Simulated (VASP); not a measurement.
A run of VASP 6.6.1:

File INCAR:

```
SYSTEM = In2Au
PREC     = Accurate       ! precision mode
ENCUT    = 520            ! plane-wave cutoff, eV
EDIFF    = 1E-6           ! SCF threshold, eV
ISMEAR   = 0              ! smearing method
SIGMA    = 0.016          ! smearing width, eV
LREAL    = .False.        ! projectors in reciprocal space
LASPH    = .True.         ! aspherical terms in the spheres
NELM     = 60             ! most SCF steps
ALGO     = Normal         ! electronic algorithm
ISIF     = 2              ! what is computed and relaxed
LWAVE    = .False.        ! write WAVECAR
LCHARG   = .True.         ! write CHGCAR
GGA      = PE             ! functional
LELF     = .True.         ! ELF
LVHAR    = .True.
```

The input KPOINTS:

```
Automatic mesh
0
Gamma
  7 7 7
  0 0 0
```

The input POSCAR:

```
In2Au
1.0
    0.0000000000      3.2510000000      3.2510000000
    3.2510000000      0.0000000000      3.2510000000
    3.2510000000      3.2510000000      0.0000000000
Au In
1 2
Direct
    0.0000000000      0.0000000000      0.0000000000
    0.7500000000      0.7500000000      0.7500000000
    0.2500000000      0.2500000000      0.2500000000
```

Potentials or basis: VASP PAW PBE potentials, release 64 (Au, In_d).

Launch:

```sh
$ cat potpaw_PBE.64/Au/POTCAR potpaw_PBE.64/In_d/POTCAR > POTCAR
$ mpirun -np 1 vasp_std > vasp.out
```

Hardware: 1 thread of Intel(R) Xeon(R) Platinum 8488C (Sapphire Rapids), with other jobs on the host.

Question: How long does it take, and how much memory?

Answer: It took 23 s on 1 thread of Intel(R) Xeon(R) Platinum 8488C (Sapphire Rapids) (shared host), peak memory 0.21 GiB. Counts: scf iterations 14, k points 20.
